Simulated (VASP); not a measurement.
Wanted: the native input for a VASP 6.6.1 run.

```
Task                    : density of states
Functional              : PBE
Potentials or basis     : VASP PAW PBE potentials, release 64 (Sn_d, Pd)
Cutoff                  : 520 eV
k mesh                  : 8 × 8 × 6
Occupations             : methfessel-paxton, width 0.1 eV
Spin                    : no spin polarisation
k mesh for the DOS      : 12 × 12 × 9
Occupations for the DOS : tetrahedron
Further INCAR settings  : ALGO = Normal; EDIFF = 1e-06; NBANDS = 77
```

Sn4Pd:

```
CELL_PARAMETERS angstrom
3.21188 -5.73692 0.00000
3.21188 5.73692 0.00000
0.00000 0.00000 6.38553
ATOMIC_POSITIONS crystal
Sn 0.95759 0.70502 0.83011
Sn 0.04241 0.29498 0.83011
Sn 0.70502 0.95759 0.16989
Sn 0.29498 0.04241 0.16989
Sn 0.54241 0.79498 0.66989
Sn 0.45759 0.20502 0.66989
Sn 0.79498 0.54241 0.33011
Sn 0.20502 0.45759 0.33011
Pd 0.50000 0.50000 0.00000
Pd 0.00000 0.00000 0.50000
```

One way to write it, as run:

POSCAR

```
Sn4Pd                                   
1.0
    3.2118754363     -5.7369153754      0.0000000000
    3.2118754363      5.7369153754      0.0000000000
    0.0000000000      0.0000000000      6.3855336262
  Sn              Pd            
     8     2
Direct
     0.9575858913565698    0.7050247225715240    0.8301074817934234
     0.0424141086434303    0.2949752774284760    0.8301074817934234
     0.7050247225715240    0.9575858913565698    0.1698925182065766
     0.2949752774284760    0.0424141086434303    0.1698925182065766
     0.5424141086434302    0.7949752774284760    0.6698925182065766
     0.4575858913565697    0.2050247225715240    0.6698925182065766
     0.7949752774284760    0.5424141086434302    0.3301074817934305
     0.2050247225715240    0.4575858913565697    0.3301074817934305
     0.5000000000000000    0.5000000000000000    0.0000000000000000
     0.0000000000000000    0.0000000000000000    0.5000000000000000
```

INCAR.step1

```
SYSTEM = Sn4Pd
  ALGO = Normal
  EDIFF = 1E-6
  ENCUT = 520
  GGA = PE
  ISIF = 2
  ISMEAR = 1
  KPAR = 4
  LASPH = .TRUE.
  LCHARG = .TRUE.
  LMAXMIX = 4
  LREAL = .FALSE.
  LWAVE = .FALSE.
  NBANDS = 77
  NELM = 80
  PREC = Accurate
  SIGMA = 0.1
```

KPOINTS.step1

```
k-points
0
G
  8 8 6
  0 0 0
```

INCAR.step2

```
SYSTEM = Sn4Pd
  ALGO = Normal
  EDIFF = 1E-6
  ENCUT = 520
  GGA = PE
  ICHARG = 11
  ISIF = 2
  ISMEAR = -5
  KPAR = 4
  LASPH = .TRUE.
  LCHARG = .FALSE.
  LMAXMIX = 4
  LORBIT = 11
  LREAL = .FALSE.
  LWAVE = .FALSE.
  NBANDS = 77
  NEDOS = 1001
  NELM = 80
  PREC = Accurate
  SIGMA = 0.1
```

KPOINTS.step2

```
k-points
0
G
  12 12 9
  0 0 0
```

Potentials or basis: VASP PAW PBE potentials, release 64 (Sn_d, Pd).

Launch:

```console
$ cat potpaw_PBE.64/Sn_d/POTCAR potpaw_PBE.64/Pd/POTCAR > POTCAR
$ cp INCAR.step1 INCAR
$ cp KPOINTS.step1 KPOINTS
$ mpirun -np 4 vasp_std > vasp.out
$ cp INCAR.step2 INCAR
$ cp KPOINTS.step2 KPOINTS
$ mpirun -np 4 vasp_std > vasp.out
```

Results of the run:

The valence electrons inside the program's atomic spheres are Sn 12.24; Pd 9.61.

It took 12 min on 4 MPI ranks on AMD EPYC 9R45 96-Core Processor (Zen 5), on a shared host, peak memory 2.3 GiB a rank.
